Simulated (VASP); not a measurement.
# YTl (Pm-3m) in VASP: further runs

Aim: see how the results for YTl move with the level of theory and the settings. Levels: BLYP+D3(BJ), LDA, PBEsol+D3(BJ). Tasks: single point, relaxation of cell and atoms.

All numbers are computed with VASP 6.6.1; they aren't measurements. Logs are shortened: lines on timing, memory, paths and dates and some standing lists are left out, and cuts for length are marked.

## Step 1: The cell of the first run

The structure is cubic, space group Pm-3m (No. 221). The conventional cell has a = 3.737 Å, b = 3.737 Å, c = 3.737 Å, α = 90.00°, β = 90.00°, γ = 90.00°. Y (site symmetry m-3m) has 8 Tl at 3.24 Å and 6 Y at 3.74 Å within 4.3 Å. Within 4.3 Å of Tl (site symmetry m-3m) lie 8 Y at 3.24 Å and 6 Tl at 3.74 Å.

## Step 2: Single point, BLYP+D3(BJ)

The input, INCAR:

```
SYSTEM = YTl
AGGAC    = 1.0          
AGGAX    = 1.0          
ALDAC    = 0.0          
ALDAX    = 1.0          
ALGO     = Normal         ! electronic algorithm
EDIFF    = 1E-6           ! SCF threshold, eV
ENCUT    = 500            ! plane-wave cutoff, eV
GGA      = B5             ! functional
GGA_COMPAT= .FALSE.      
ISIF     = 2              ! what is computed and relaxed
ISMEAR   = 1              ! smearing method
IVDW     = 12             ! dispersion correction
LASPH    = .TRUE.         ! aspherical terms in the spheres
LCHARG   = .FALSE.        ! write CHGCAR
LREAL    = .FALSE.        ! projectors in reciprocal space
LWAVE    = .FALSE.        ! write WAVECAR
NBANDS   = 19             ! bands
NELM     = 120            ! most SCF steps
PREC     = Accurate       ! precision mode
SIGMA    = 0.15           ! smearing width, eV
VDW_A1   = 0.4298       
VDW_A2   = 4.2359       
VDW_S6   = 1.0          
VDW_S8   = 2.6996
```

The input, KPOINTS:

```
k-points
0
G
  7 7 7
  0 0 0
```

The input, POSCAR:

```
YTl
1.0
    3.7374791594      0.0000000000      0.0000000000
    0.0000000000      3.7374791594      0.0000000000
    0.0000000000      0.0000000000      3.7374791594
Y Tl
1 1
Direct
    0.5000000000      0.5000000000      0.5000000000
    0.0000000000      0.0000000000      0.0000000000
```

Potentials or basis: VASP PAW PBE potentials, release 64 (Y_sv, Tl_d).

The run is started by

```bash
cat potpaw_PBE.64/Y_sv/POTCAR potpaw_PBE.64/Tl_d/POTCAR > POTCAR
mpirun -np 1 vasp_std > vasp.out
```

OUTCAR:

```text
SYSTEM = YTl
   EDIFF = 1E-6
   ENCUT = 500
   GGA = B5
   ISIF = 2
   ISMEAR = 1
   IVDW = 12
   LASPH = .TRUE.
   LREAL = .FALSE.
   NELM = 120
   PREC = Accurate
 IVDW          = 12

 ion  position               nearest neighbor table
   1  0.500  0.500  0.500-   2 3.24   2 3.24   2 3.24   2 3.24   2 3.24   2 3.24   2 3.24   2 3.24

   2  0.000  0.000  0.000-   1 3.24   1 3.24   1 3.24   1 3.24   1 3.24   1 3.24   1 3.24   1 3.24

  LATTYP: Found a simple cubic cell.
 ALAT       =     3.7374791594

  Lattice vectors:

 A1 = (   3.7374791594,   0.0000000000,   0.0000000000)
 A2 = (   0.0000000000,   3.7374791594,   0.0000000000)
 A3 = (   0.0000000000,   0.0000000000,   3.7374791594)

Analysis of symmetry for initial positions (statically):
=====================================================================
 Subroutine PRICEL returns:
 Original cell was already a primitive cell.

 Routine SETGRP: Setting up the symmetry group for a
 simple cubic supercell.

 Subroutine GETGRP returns: Found 48 space group operations
 (whereof 48 operations were pure point group operations)
 out of a pool of 48 trial point group operations.

The static configuration has the point symmetry O_h .

Analysis of symmetry for dynamics (positions and initial velocities):
=====================================================================
 Subroutine PRICEL returns:
 Original cell was already a primitive cell.

 Routine SETGRP: Setting up the symmetry group for a
 simple cubic supercell.

 Subroutine GETGRP returns: Found 48 space group operations
 (whereof 48 operations were pure point group operations)
 out of a pool of 48 trial point group operations.

The dynamic configuration has the point symmetry O_h .

 Subroutine INISYM returns: Found 48 space group operations
 (whereof 48 operations are pure point group operations),
 and found     1 'primitive' translations

----------------------------------------------------------------------------------------

                                     Primitive cell

  volume of cell :      52.2079

  direct lattice vectors                    reciprocal lattice vectors
     3.737479159  0.000000000  0.000000000     0.267560020  0.000000000  0.000000000
     0.000000000  3.737479159  0.000000000     0.000000000  0.267560020  0.000000000
     0.000000000  0.000000000  3.737479159     0.000000000  0.000000000  0.267560020

  length of vectors
     3.737479159  3.737479159  3.737479159     0.267560020  0.267560020  0.267560020

  position of ions in fractional coordinates (direct lattice)
     0.500000000  0.500000000  0.500000000
     0.000000000  0.000000000  0.000000000

  ion indices of the primitive-cell ions
   primitive index   ion index
                 1           1
                 2           2

----------------------------------------------------------------------------------------

 KPOINTS: k-points

Automatic generation of k-mesh.
 Grid dimensions read from file:
 generate k-points for:    7    7    7

 Generating k-lattice:

  Cartesian coordinates                     Fractional coordinates (reciprocal lattice)
     0.038222860  0.000000000  0.000000000     0.142857143  0.000000000  0.000000000
     0.000000000  0.038222860  0.000000000     0.000000000  0.142857143  0.000000000
     0.000000000  0.000000000  0.038222860     0.000000000  0.000000000  0.142857143

  Length of vectors
     0.038222860  0.038222860  0.038222860

  Shift w.r.t. Gamma in fractional coordinates (k-lattice)
     0.000000000  0.000000000  0.000000000

 Subroutine IBZKPT returns following result:
 ===========================================

 Found     20 irreducible k-points:

 Following reciprocal coordinates:
            Coordinates               Weight
  0.000000  0.000000  0.000000      1.000000
  0.142857  0.000000  0.000000      6.000000
  0.285714  0.000000  0.000000      6.000000
  0.428571  0.000000  0.000000      6.000000
  0.142857  0.142857  0.000000     12.000000
  0.285714  0.142857  0.000000     24.000000
[... 12 lines left out ...]
[... 51 lines left out ...]
      1     -36.3153      2.00000
      2     -16.4603      2.00000
      3     -16.3553      2.00000
      4     -16.3107      2.00000
      5      -5.0055      2.00000
      6      -4.8801      2.00000
[... 11 lines left out ...]
     18      13.4754      0.00000
     19      15.3278      0.00000

 k-point     7 :       0.4286    0.1429    0.0000
  band No.  band energies     occupation
      1     -36.3106      2.00000
      2     -16.5353      2.00000
      3     -16.3486      2.00000
      4     -16.3051      2.00000
      5      -4.9922      2.00000
      6      -4.9071      2.00000
[... 11 lines left out ...]
     18      14.6131      0.00000
     19      14.7812      0.00000

 k-point     8 :       0.2857    0.2857    0.0000
  band No.  band energies     occupation
      1     -36.3097      2.00000
      2     -16.4531      2.00000
      3     -16.4393      2.00000
      4     -16.3019      2.00000
      5      -4.9636      2.00000
      6      -4.9427      2.00000
[... 168 lines left out ...]
 k-point    16 :       0.4286    0.4286    0.1429
  band No.  band energies     occupation
      1     -36.2984      2.00000
      2     -16.5007      2.00000
      3     -16.4986      2.00000
      4     -16.3267      2.00000
      5      -5.0348      2.00000
      6      -4.9278      2.00000
[... 11 lines left out ...]
     18      12.7006      0.00000
     19      13.8026      0.00000

 k-point    17 :       0.2857    0.2857    0.2857
  band No.  band energies     occupation
      1     -36.3017      2.00000
      2     -16.4350      2.00000
      3     -16.4289      2.00000
      4     -16.4289      2.00000
      5      -4.9568      2.00000
      6      -4.9111      2.00000
[... 11 lines left out ...]
     18      12.6735      0.00000
     19      14.1392      0.00000

 k-point    18 :       0.4286    0.2857    0.2857
  band No.  band energies     occupation
      1     -36.2973      2.00000
      2     -16.5009      2.00000
      3     -16.4231      2.00000
      4     -16.4217      2.00000
      5      -4.9924      2.00000
      6      -4.9256      2.00000
[... 11 lines left out ...]
     18      13.8828      0.00000
     19      13.9304      0.00000

 k-point    19 :       0.4286    0.4286    0.2857
  band No.  band energies     occupation
      1     -36.2929      2.00000
      2     -16.4920      2.00000
      3     -16.4912      2.00000
      4     -16.4153      2.00000
      5      -4.9976      2.00000
      6      -4.9408      2.00000
[... 11 lines left out ...]
     18      12.9372      0.00000
     19      14.3410      0.00000

 k-point    20 :       0.4286    0.4286    0.4286
  band No.  band energies     occupation
      1     -36.2885      2.00000
      2     -16.4852      2.00000
      3     -16.4852      2.00000
      4     -16.4848      2.00000
      5      -4.9700      2.00000
      6      -4.9509      2.00000
[... 11 lines left out ...]
     18      12.3538      0.00000
     19      14.0917      0.00000

------------------------ aborting loop because EDIFF is reached ----------------------------------------

 Edisp (eV)   -1.97389

 E8    (eV) :    -1.5742

  FORCE on cell =-STRESS in cart. coord.  units (eV):
  Direction    XX          YY          ZZ          XY          YZ          ZX
  --------------------------------------------------------------------------------------
  -------------------------------------------------------------------------------------
  Total       0.03048     0.03048     0.03048     0.00000    -0.00000     0.00000
  in kB       0.93549     0.93549     0.93549     0.00000    -0.00000     0.00000
  external pressure =        0.94 kB  Pullay stress =        0.00 kB

 VOLUME and BASIS-vectors are now :
 -----------------------------------------------------------------------------
  energy-cutoff  :      500.00
  volume of cell :       52.21
      direct lattice vectors                 reciprocal lattice vectors
     3.737479159  0.000000000  0.000000000     0.267560020  0.000000000  0.000000000
     0.000000000  3.737479159  0.000000000     0.000000000  0.267560020  0.000000000
     0.000000000  0.000000000  3.737479159     0.000000000  0.000000000  0.267560020

 POSITION                                       TOTAL-FORCE (eV/Angst)
 -----------------------------------------------------------------------------------
      1.86874      1.86874      1.86874         0.000000      0.000000      0.000000
      0.00000      0.00000      0.00000         0.000000      0.000000      0.000000
 -----------------------------------------------------------------------------------
    total drift:                               -0.000000      0.000000      0.000000

  FREE ENERGIE OF THE ION-ELECTRON SYSTEM (eV)
  ---------------------------------------------------
  free  energy   TOTEN  =        -9.6156806330 eV

  energy  without entropy=       -9.6148681460  energy(sigma->0) =       -9.61540980
```

It took 71 s on 1 thread of Intel Xeon 8259CL, shared host; peak memory 0.19 GiB.

Results:

```
Free energy                : -9.6157 eV
Pressure                   : 0.1 GPa
Band gap on the k mesh     : zero (band 12 reaches 6.81 eV, above the bottom of band 13 at 5.15 eV)
Dispersion energy per atom : -0.987 eV
```

Caveat: the PAW data sets were made with another functional, which shifts forces and pressure a little; spin-orbit coupling is left out, which moves the levels of the heavy elements; pairwise dispersion overbinds metals, which lowers pressure and volume.

## Step 3: Relaxation of cell and atoms, LDA

This run uses another cell than the first one, of 26.39 Å³/atom, 1.011 times its volume.

The input, INCAR:

```
PREC     = Accurate       # precision mode
ENCUT    = 500            # plane-wave cutoff, eV
EDIFF    = 1E-7           # SCF threshold, eV
ISMEAR   = 1              # smearing method
SIGMA    = 0.15           # smearing width, eV
LREAL    = False          # projectors in reciprocal space
LASPH    = True           # aspherical terms in the spheres
NELM     = 120            # most SCF steps
ALGO     = Normal         # electronic algorithm
ISIF     = 3              # what is computed and relaxed
LWAVE    = False          # write WAVECAR
LCHARG   = False          # write CHGCAR
IBRION   = 2              # ionic algorithm
NSW      = 80             # ionic steps
EDIFFG   = -0.005         # ionic threshold
GGA_COMPAT= False        
NELMIN   = 4
```

The input, KPOINTS:

```
regular mesh
0
Gamma
  7 7 7
```

The input, POSCAR:

```
YTl
1.0
    3.7510000000      0.0000000000      0.0000000000
    0.0000000000      3.7510000000      0.0000000000
    0.0000000000      0.0000000000      3.7510000000
Y Tl
1 1
Direct
    0.5000000000      0.5000000000      0.5000000000
    0.0000000000      0.0000000000      0.0000000000
```

Potentials or basis: VASP PAW LDA potentials, release 64 (Y_sv, Tl_d).

The run is started by

```bash
cat potpaw_LDA.64/Y_sv/POTCAR potpaw_LDA.64/Tl_d/POTCAR > POTCAR
mpirun -np 1 vasp_std > vasp.out
```

Run time: 77 s. Hardware: 1 thread of Intel Xeon 8259CL, shared host; peak memory 0.16 GiB.

Results (log left out):

```yaml
Free_energy: -10.8807 eV
Relaxed_volume: 25.14 Å³/atom
Relaxed_cell: a = 3.691 Å, b = 3.691 Å, c = 3.691 Å, α = 90.00°, β = 90.00°, γ = 90.00°
Space_group_after_relaxing_to_0.05_Å: Pm-3m (No. 221)
Energy_gained_by_relaxing: 12.0 meV/atom
Ionic_steps: 3
Pressure_after_relaxing: 0.0 GPa
Band_gap_on_the_k_mesh: zero (band 12 reaches 6.37 eV, above the bottom of band 13 at 4.71 eV)
```

The path:
```tsv
step	energy change (eV)	largest force (eV/Å)	pressure (GPa)	volume (Å³)
1	0.0000	0.0000	-2.95	52.78
2	-0.0182	0.0000	1.66	49.15
3	-0.0240	0.0000	0.01	50.29
```

Final structure:
```xyz
2
Lattice="3.6911 0.0000 0.0000 0.0000 3.6911 0.0000 0.0000 0.0000 3.6911" Properties=species:S:1:pos:R:3 pbc="T T T"
Y     1.8456    1.8456    1.8456
Tl    0.0000    0.0000    0.0000
```

Levels at points of the mesh, in eV from the Fermi level:
```csv
k point,band 9,band 10,band 11,band 12,band 13,band 14,band 15,band 16
"(0.00, 0.00, 0.00)",-11.57,-9.30,-0.14,-0.14,3.22,3.22,3.22,3.70
```

Caveat: spin-orbit coupling is left out, which moves the levels of the heavy elements. Zero-point motion and thermal expansion aren't in these numbers.

## Step 4: Relaxation of cell and atoms, BLYP+D3(BJ)

This run uses another cell than the first one, of 26.39 Å³/atom, 1.011 times its volume.

The input, INCAR:

```
SYSTEM = YTl
PREC = Accurate
ENCUT = 500
EDIFF = 1E-7
ISMEAR = 1
SIGMA = 0.15
LREAL = .FALSE.
LASPH = .TRUE.
NELM = 120
ALGO = Normal
ISIF = 3
LWAVE = .FALSE.
LCHARG = .FALSE.
GGA = B5
ALDAX = 1.0
AGGAX = 1.0
AGGAC = 1.0
ALDAC = 0.0
IVDW = 12
VDW_S6 = 1.0
VDW_S8 = 2.6996
VDW_A1 = 0.4298
VDW_A2 = 4.2359
IBRION = 2
NSW = 80
EDIFFG = -0.005
GGA_COMPAT = .FALSE.
NELMIN = 4
```

The input, KPOINTS:

```
regular mesh
0
G
  7 7 7
  0 0 0
```

POSCAR is that of step 3.

Potentials or basis: VASP PAW PBE potentials, release 64 (Y_sv, Tl_d).

The run is started by

```bash
cat potpaw_PBE.64/Y_sv/POTCAR potpaw_PBE.64/Tl_d/POTCAR > POTCAR
mpirun -np 1 vasp_std > vasp.out
```

It took 2.6 min on 1 thread of Intel Xeon 8259CL, shared host; peak memory 0.19 GiB.

The run converged. Its results:

* Free energy: -9.6159 eV
* Relaxed volume: 26.15 Å³/atom
* Relaxed cell: a = 3.740 Å, b = 3.740 Å, c = 3.740 Å, α = 90.00°, β = 90.00°, γ = 90.00°
* Space group after relaxing (to 0.05 Å): Pm-3m (No. 221)
* Energy gained by relaxing: 0.4 meV/atom
* Ionic steps: 3
* Pressure after relaxing: 0.0 GPa
* Band gap on the k mesh: zero (band 12 reaches 6.79 eV, above the bottom of band 13 at 5.14 eV)
* Dispersion energy per atom: -0.985 eV

Step by step:
| step | energy change (eV) | largest force (eV/Å) | pressure (GPa) | volume (Å³) |
| --- | --- | --- | --- | --- |
| 1 | 0.0000 | 0.0000 | -0.55 | 52.78 |
| 2 | -0.0007 | 0.0000 | 0.24 | 52.09 |
| 3 | -0.0008 | 0.0000 | 0.00 | 52.30 |

Final structure:
```cif
data_structure
_symmetry_space_group_name_H-M 'P 1'
_symmetry_Int_Tables_number 1
_cell_length_a 3.7396
_cell_length_b 3.7396
_cell_length_c 3.7396
_cell_angle_alpha 90.000
_cell_angle_beta 90.000
_cell_angle_gamma 90.000
_cell_volume 52.30
loop_
_atom_site_label
_atom_site_type_symbol
_atom_site_fract_x
_atom_site_fract_y
_atom_site_fract_z
_atom_site_occupancy
Y1 Y 0.50000 0.50000 0.50000 1
Tl1 Tl 0.00000 0.00000 0.00000 1
```

Levels at points of the mesh, in eV from the Fermi level:
```csv
k point,band 10,band 11,band 12,band 13,band 14,band 15
"(0.00, 0.00, 0.00)",-9.08,-0.10,-0.10,3.13,3.13,3.13
```

Caveat: the PAW data sets were made with another functional, which shifts forces and pressure a little; spin-orbit coupling is left out, which moves the levels of the heavy elements; pairwise dispersion overbinds metals, which lowers pressure and volume.

## Step 5: Relaxation of cell and atoms, PBEsol+D3(BJ)

This run uses another cell than the first one, of 26.39 Å³/atom, 1.011 times its volume.

The input, INCAR:

```
PREC = Accurate ; ENCUT = 500
EDIFF = 1E-7 ; ISMEAR = 1
SIGMA = 0.15 ; LREAL = F
LASPH = T ; NELM = 120
ALGO = Normal ; ISIF = 3
LWAVE = F ; LCHARG = F
GGA = PS ; IVDW = 12
IBRION = 2 ; NSW = 80
EDIFFG = -0.005 ; GGA_COMPAT = F
NELMIN = 4
```

The input, KPOINTS:

```
regular mesh
0
Gamma
  7 7 7
```

POSCAR is that of step 4.

The run is started by

```bash
cat potpaw_PBE.64/Y_sv/POTCAR potpaw_PBE.64/Tl_d/POTCAR > POTCAR
mpirun -np 1 vasp_std > vasp.out
```

It took 94 s on 1 thread of Intel Xeon 8259CL, shared host; peak memory 0.19 GiB.

The run converged. Its results:

```yaml
Free_energy: -11.2765 eV
Relaxed_volume: 24.85 Å³/atom
Relaxed_cell: a = 3.677 Å, b = 3.677 Å, c = 3.677 Å, α = 90.00°, β = 90.00°, γ = 90.00°
Space_group_after_relaxing_to_0.05_Å: Pm-3m (No. 221)
Energy_gained_by_relaxing: 18.6 meV/atom
Ionic_steps: 3
Pressure_after_relaxing: 0.0 GPa
Band_gap_on_the_k_mesh: zero (band 12 reaches 6.53 eV, above the bottom of band 13 at 4.86 eV)
Dispersion_energy_per_atom: -0.472 eV
```

Step by step:
| step | energy change (eV) | largest force (eV/Å) | pressure (GPa) | volume (Å³) |
| --- | --- | --- | --- | --- |
| 1 | 0.0000 | 0.0000 | -3.65 | 52.78 |
| 2 | -0.0284 | 0.0000 | 2.11 | 48.31 |
| 3 | -0.0373 | 0.0000 | 0.01 | 49.70 |

Final structure:
```
Y Tl
1.0
     3.67653    0.00000    0.00000
     0.00000    3.67653    0.00000
     0.00000    0.00000    3.67653
Y Tl
1 1
Direct
  0.50000 0.50000 0.50000
  0.00000 0.00000 0.00000
```

Levels at points of the mesh, in eV from the Fermi level:
| k point | band 10 | band 11 | band 12 | band 13 | band 14 | band 15 |
| --- | --- | --- | --- | --- | --- | --- |
| (0.00, 0.00, 0.00) | -9.37 | -0.15 | -0.15 | 3.26 | 3.26 | 3.26 |

Caveat: the PAW data sets were made with another functional, which shifts forces and pressure a little; spin-orbit coupling is left out, which moves the levels of the heavy elements; pairwise dispersion overbinds metals, which lowers pressure and volume.

## Step 6: The runs side by side

| task | level | potentials or basis | cell | gap on the mesh (eV) | pressure (GPa) | relaxed volume (Å³/atom) |
| --- | --- | --- | --- | --- | --- | --- |
| single point | BLYP+D3(BJ) | VASP PAW PBE potentials, release 64 (Y_sv, Tl_d) | a = 3.737 Å, 2 atoms | none | 0.1 | - |
| relaxation of cell and atoms | LDA | VASP PAW LDA potentials, release 64 (Y_sv, Tl_d) | relaxed from a = 3.751 Å, 2 atoms | none | 0.0 | 25.14 |
| relaxation of cell and atoms | BLYP+D3(BJ) | VASP PAW PBE potentials, release 64 (Y_sv, Tl_d) | relaxed from a = 3.751 Å, 2 atoms | none | 0.0 | 26.15 |
| relaxation of cell and atoms | PBEsol+D3(BJ) | VASP PAW PBE potentials, release 64 (Y_sv, Tl_d) | relaxed from a = 3.751 Å, 2 atoms | none | 0.0 | 24.85 |

Alike in all rows: no spin polarisation; k mesh 7 × 7 × 7; cutoff (eV) 500; smearing methfessel-paxton 0.15 eV.

Caveats: spin-orbit coupling is left out, which moves the levels of the heavy elements; the PAW data sets were made with another functional, which shifts forces and pressure a little (some runs); pairwise dispersion overbinds metals, which lowers pressure and volume (some runs).

Total energies depend on the potentials used, so only differences within one code and one set of settings carry meaning.
